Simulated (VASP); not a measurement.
# ZrPbO3 in VASP: single point with PBEsol

Aim: the single point of ZrPbO3 with PBEsol.

Program: VASP 6.6.1. These are calculated values, not measurements. Logs are shortened: lines on timing, memory, paths and dates and some standing lists are left out, and cuts for length are marked.

### 1 The cell of the first run

The typed cell holds 10 atoms: a = 5.857 Å, b = 5.857 Å, c = 5.857 Å, α = 90.00°, β = 60.00°, γ = 60.00°.

### 2 Single point, PBEsol (atoms displaced along a vibrational mode)

Input file INCAR:

```
  PREC = Accurate
  ENCUT = 520
  EDIFF = 1E-6
  ISMEAR = 0
  SIGMA = 0.02
  LREAL = F
  LASPH = T
  NELM = 80
  ALGO = Normal
  ISIF = 2
  LWAVE = F
  LCHARG = F
  GGA = PS
  NBANDS = 55
  KPAR = 4
```

Input file KPOINTS:

```
regular mesh
0
Gamma
  8 8 8
```

Input file POSCAR:

```
ZrPbO3
1.0
    4.1411716751      4.1411716751      0.0000000000
    4.1411716751      0.0000000000      4.1411716751
    4.1411716751      0.0000000000     -4.1411716751
Zr Pb O
2 2 6
Direct
    0.0000000000      0.0000000000      0.0000000000
    0.0000000000      0.5000000000      0.5000000000
    0.5000000000      0.2500000000      0.7500000000
    0.5000000000      0.7500000000      0.2500000000
    0.0096587354      0.2451706323      0.2451706323
   -0.0096587354      0.7548293677      0.7548293677
   -0.0000841667      0.2500420833      0.7500420833
    0.0000841667      0.7499579167      0.2499579167
    0.5000000000      0.7452127156      0.7451285490
    0.5000000000      0.2547872844      0.2548714510
```

Potentials or basis: VASP PAW PBE potentials, release 64 (Zr_sv, Pb_d, O).

Started as:

```console
$ cat potpaw_PBE.64/Zr_sv/POTCAR potpaw_PBE.64/Pb_d/POTCAR potpaw_PBE.64/O/POTCAR > POTCAR
$ mpirun -np 4 vasp_std > vasp.out
```

OUTCAR:

```text
PREC = Accurate
   ENCUT = 520
   EDIFF = 1E-6
   ISMEAR = 0
   LREAL = F
   LASPH = T
   NELM = 80
   ISIF = 2
   GGA = PS

 ion  position               nearest neighbor table
   1  0.000  0.000  0.000-   7 2.07   8 2.07   5 2.07   6 2.07   9 2.07  10 2.07   3 3.59   4 3.59
                             3 3.59   4 3.59   3 3.59   3 3.59   4 3.59   4 3.59
   2  0.000  0.500  0.500-   7 2.07   8 2.07   5 2.07   6 2.07  10 2.07   9 2.07   4 3.59   3 3.59
                             4 3.59   3 3.59   3 3.59   3 3.59   4 3.59   4 3.59
   3  0.500  0.250  0.750-  10 2.90   6 2.90   5 2.90   9 2.90   7 2.93   8 2.93   8 2.93   7 2.93
                             9 2.96   6 2.96   5 2.96  10 2.96   1 3.59   2 3.59   2 3.59   1 3.59
   4  0.500  0.750  0.250-   9 2.90   6 2.90   5 2.90  10 2.90   8 2.93   7 2.93   7 2.93   8 2.93
                            10 2.96   5 2.96   6 2.96   9 2.96   2 3.59   2 3.59   1 3.59   1 3.59
   5  0.010  0.245  0.245-   2 2.07   1 2.07   3 2.90   4 2.90   4 2.96   3 2.96
   6  0.990  0.755  0.755-   2 2.07   1 2.07   3 2.90   4 2.90   4 2.96   3 2.96
   7  1.000  0.250  0.750-   1 2.07   2 2.07   3 2.93   4 2.93   4 2.93   3 2.93
   8  0.000  0.750  0.250-   1 2.07   2 2.07   4 2.93   3 2.93   3 2.93   4 2.93
   9  0.500  0.745  0.745-   2 2.07   1 2.07   4 2.90   3 2.90   3 2.96   4 2.96
  10  0.500  0.255  0.255-   1 2.07   2 2.07   3 2.90   4 2.90   4 2.96   3 2.96

  LATTYP: Found a face centered cubic cell.
 ALAT       =     8.2823433502

  Lattice vectors:

 A1 = (   4.1411716751,   4.1411716751,   0.0000000000)
 A2 = (   4.1411716751,   0.0000000000,  -4.1411716751)
 A3 = (   0.0000000000,   4.1411716751,  -4.1411716751)

Analysis of symmetry for initial positions (statically):
=====================================================================
 Subroutine PRICEL returns:
 Original cell was already a primitive cell.

 Routine SETGRP: Setting up the symmetry group for a
 face centered cubic supercell.

 Subroutine GETGRP returns: Found  4 space group operations
 (whereof  2 operations were pure point group operations)
 out of a pool of 48 trial point group operations.

The static configuration has the point symmetry S_2 .
 The point group associated with its full space group is C_2h.

Analysis of symmetry for dynamics (positions and initial velocities):
=====================================================================
 Subroutine PRICEL returns:
 Original cell was already a primitive cell.

 Routine SETGRP: Setting up the symmetry group for a
 face centered cubic supercell.

 Subroutine GETGRP returns: Found  4 space group operations
 (whereof  2 operations were pure point group operations)
 out of a pool of 48 trial point group operations.

The dynamic configuration has the point symmetry S_2 .
 The point group associated with its full space group is C_2h.

 Subroutine INISYM returns: Found  4 space group operations
 (whereof  2 operations are pure point group operations),
 and found     1 'primitive' translations

----------------------------------------------------------------------------------------

                                     Primitive cell

  volume of cell :     142.0364

  direct lattice vectors                    reciprocal lattice vectors
     4.141171675  4.141171675  0.000000000     0.000000000  0.241477552  0.000000000
     4.141171675  0.000000000  4.141171675     0.120738776 -0.120738776  0.120738776
     4.141171675  0.000000000 -4.141171675     0.120738776 -0.120738776 -0.120738776

  length of vectors
     5.856501147  5.856501147  5.856501147     0.241477552  0.209125695  0.209125695

  position of ions in fractional coordinates (direct lattice)
     0.000000000  0.000000000  0.000000000
     0.000000000  0.500000000  0.500000000
     0.500000000  0.250000000  0.750000000
     0.500000000  0.750000000  0.250000000
     0.009658735  0.245170632  0.245170632
     0.990341265  0.754829368  0.754829368
     0.999915833  0.250042083  0.750042083
     0.000084167  0.749957917  0.249957917
     0.500000000  0.745212716  0.745128549
     0.500000000  0.254787284  0.254871451

  ion indices of the primitive-cell ions
   primitive index   ion index
                 1           1
                 2           2
                 3           3
                 4           4
                 5           5
                 6           6
                 7           7
                 8           8
                 9           9
                10          10

----------------------------------------------------------------------------------------

 KPOINTS: regular mesh

Automatic generation of k-mesh.
 Grid dimensions read from file:
 generate k-points for:    8    8    8

 Generating k-lattice:

  Cartesian coordinates                     Fractional coordinates (reciprocal lattice)
     0.000000000  0.030184694  0.000000000     0.125000000  0.000000000  0.000000000
     0.015092347 -0.015092347  0.015092347     0.000000000  0.125000000  0.000000000
     0.015092347 -0.015092347 -0.015092347     0.000000000  0.000000000  0.125000000

  Length of vectors
     0.030184694  0.026140712  0.026140712

  Shift w.r.t. Gamma in fractional coordinates (k-lattice)
     0.000000000  0.000000000  0.000000000

 Subroutine IBZKPT returns following result:
 ===========================================

 Found    150 irreducible k-points:

 Following reciprocal coordinates:
            Coordinates               Weight
  0.000000  0.000000  0.000000      1.000000
  0.125000  0.000000  0.000000      2.000000
  0.125000  0.125000  0.125000      2.000000
  0.000000 -0.125000  0.125000      2.000000
  0.250000  0.000000  0.000000      2.000000
  0.250000  0.250000  0.250000      2.000000
[... 16 lines left out ...]
  0.250000  0.250000  0.375000      4.000000
  0.000000 -0.375000  0.250000      4.000000
 [... further k-points ...]
   k-points           NKPTS =    150   k-points in BZ     NKDIM =    150   number of bands    NBANDS=     55
   number of dos      NEDOS =    301   number of ions     NIONS =     10
   total plane-waves  NPLWV = 110592
   dimension x,y,z NGX =    48 NGY =   48 NGZ =   48
   dimension x,y,z NGXF=    96 NGYF=   96 NGZF=   96
   ions per type =               2   2   6
   NGX,Y,Z   is equivalent  to a cutoff of  13.63, 13.63, 13.63 a.u.
   NGXF,Y,Z  is equivalent  to a cutoff of  27.25, 27.25, 27.25 a.u.
 SYSTEM =  unknown system
   PREC   = accura    normal or accurate (medium, high low for compatibility)
   ISTART =      0    job   : 0-new  1-cont  2-samecut
   ICHARG =      2    charge: 1-file 2-atom 10-const
   ISPIN  =      1    spin polarized calculation?
   LNONCOLLINEAR =      F non collinear calculations
   LSORBIT =      F    spin-orbit coupling
   LASPH  =      T    aspherical Exc in radial PAW
   ENCUT  =  520.0 eV  38.22 Ry    6.18 a.u.  10.89 10.89 10.89*2*pi/ulx,y,z
   NELM   =     80;   NELMIN=  2; NELMDL= -5     # of ELM steps
   EDIFF  = 0.1E-05   stopping-criterion for ELM
   LREAL  =      F    real-space projection
[... 7 lines left out ...]
   TEBEG  =    0.0;   TEEND  =   0.0 temperature during run
   PSTRESS=    0.0 pullay stress
   NELECT =      88.0000    total number of electrons
   NUPDOWN=      -1.0000    fix difference up-down
   EMIN   =  10.00;   EMAX   =-10.00  energy-range for DOS
   EFERMI =   0.00;   METHOD = LEGACY
   ISMEAR =     0;   SIGMA  =   0.02  broadening in eV -4-tet -1-fermi 0-gaus
   EFERMI_NEDOS =   21; number of points for ismear=-14 and -15
   IALGO  =     38    algorithm
   IMIX   =      4    mixing-type and parameters
     AMIX     =   0.40;   BMIX     =  1.00
     AMIX_MAG =   1.60;   BMIX_MAG =  1.00
  volume/ion in A,a.u.               =      14.20        95.85
  Fermi-wavevector in a.u.,A,eV,Ry     =   1.395626  2.637351 26.501059  1.947773
  Thomas-Fermi vector in A             =   2.519060
   LORBIT       =      0    0 simple, 1 ext, 2 COOP (PROOUT), +10 PAW based schemes
   GGA     = PS    functional components
   LHFCALC =     F    Hartree Fock is set to
   AEXX    =    0.0000 exact exchange contribution
   IVDW    =     0    specifies the selected vdW correction
   LEPSILON=     F    determine dielectric tensor
   LRPA    =     F    only Hartree local field effects (RPA)
 non-spin polarized calculation
 Gauss-broadening in eV      SIGMA  =   0.02
  energy-cutoff  :      520.00
  volume of cell :      142.04
 maximum number of plane-waves:      3860
 NGX is ok and might be reduce to    48
   NGX = 21   NGY = 21   NGZ = 21

 number of electron      87.9999995 magnetization

 Free energy of the ion-electron system (eV)
  ---------------------------------------------------
  ext. energy  EPLUGINS =         0.00000000
  ---------------------------------------------------
  free energy    TOTEN  =       -82.19768761 eV

  energy without entropy =      -82.19768761  energy(sigma->0) =      -82.19768761

 E-fermi :   5.5344     XC(G=0): -11.2804

 val. band max:        5.4020118686   @ k =   0.5000   0.5000   0.5000
 cond. band min:       7.7348721215   @ k =   0.5000   0.0000   0.0000
 fundamental gap:      2.3328602529
 Fermi energy:         5.5344148129

 k-point     1 :       0.0000    0.0000    0.0000
  band No.  band energies     occupation
      1     -41.3416      2.00000
      2     -41.3293      2.00000
      3     -19.8650      2.00000
      4     -19.8640      2.00000
      5     -19.8640      2.00000
      6     -19.5846      2.00000
[... 47 lines left out ...]
     54      12.6682      0.00000
     55      12.6890      0.00000

 k-point     2 :       0.1250    0.0000    0.0000
  band No.  band energies     occupation
      1     -41.3410      2.00000
      2     -41.3299      2.00000
      3     -19.8662      2.00000
      4     -19.8652      2.00000
      5     -19.8232      2.00000
      6     -19.6306      2.00000
[... 47 lines left out ...]
     54      12.4442      0.00000
     55      12.4534      0.00000
[... 1216 lines left out ...]
     54      11.6795      0.00000
     55      11.6854      0.00000

 k-point    24 :       0.0000   -0.3750    0.2500
  band No.  band energies     occupation
      1     -41.3385      2.00000
      2     -41.3324      2.00000
      3     -19.8596      2.00000
      4     -19.8593      2.00000
      5     -19.7956      2.00000
      6     -19.6656      2.00000
[... 47 lines left out ...]
     54      11.6923      0.00000
     55      11.7020      0.00000

 [... further k-points ...]
[... 5 lines left out ...]
  --------------------------------------------------------------------------------------
  -------------------------------------------------------------------------------------
  Total        0.1612649      0.1612548      0.1886978      0.0000000      0.0000000     -0.0000170
  in kB        1.8190760      1.8189618      2.1285196      0.0000000      0.0000000     -0.0001915
  external PRESSURE =       1.9221858 kB  Pullay stress =       0.0000000 kB

 VOLUME and BASIS-vectors are now :
 -----------------------------------------------------------------------------
  energy-cutoff  :      520.00
  volume of cell :      142.04
      direct lattice vectors                 reciprocal lattice vectors
     4.141171675  4.141171675  0.000000000     0.000000000  0.241477552  0.000000000
     4.141171675  0.000000000  4.141171675     0.120738776 -0.120738776  0.120738776
     4.141171675  0.000000000 -4.141171675     0.120738776 -0.120738776 -0.120738776

 POSITION                                       TOTAL-FORCE (eV/Angst)
 -----------------------------------------------------------------------------------
      0.00000      0.00000      0.00000        -0.000000      0.000000      0.000000
      4.14117      0.00000      0.00000        -0.000000      0.000000      0.000000
      6.21176      2.07059     -2.07059         0.000002      0.000000      0.000000
      6.21176      2.07059      2.07059        -0.000002      0.000000     -0.000000
      2.07059      0.04000      0.00000         0.000000      0.078375     -0.000000
     10.35293      4.10117      0.00000        -0.000000     -0.078375      0.000000
      8.28234      4.14082     -2.07059        -0.000000     -0.000690     -0.000000
      4.14117      0.00035      2.07059        -0.000000      0.000690      0.000000
      8.24234      2.07059      0.00035        -0.078375      0.000000      0.000690
      4.18117      2.07059     -0.00035         0.078375      0.000000     -0.000690
 -----------------------------------------------------------------------------------
    total drift:                               -0.000000      0.000000      0.000000

  FREE ENERGIE OF THE ION-ELECTRON SYSTEM (eV)
  ---------------------------------------------------
  free  energy   TOTEN  =       -82.1976876110 eV

  energy  without entropy=      -82.1976876110  energy(sigma->0) =      -82.19768761
```

Wall time 9 min (4 MPI ranks of Intel Xeon Platinum 8375C at 2.90GHz (Ice Lake), shared host); peak memory 0.99 GiB.

What came out:

```
Free energy            : -82.1977 eV
Pressure               : 0.2 GPa
Largest force          : 0.078 eV/Å
Band gap on the k mesh : 2.33 eV
```

Forces in eV/Å, atoms in the order of the input:
```
Zr   0.000  0.000  0.000
Zr   0.000  0.000  0.000
Pb   0.000  0.000  0.000
Pb   0.000  0.000  0.000
O    0.000  0.078  0.000
O    0.000 -0.078  0.000
O    0.000 -0.001  0.000
O    0.000  0.001  0.000
O   -0.078  0.000  0.001
O    0.078  0.000 -0.001
```

Caveat: the cell differs from its parent crystal (atoms displaced along a vibrational mode); the PAW data sets were made with another functional, which shifts forces and pressure a little; spin-orbit coupling is left out, which moves the levels of the heavy elements.
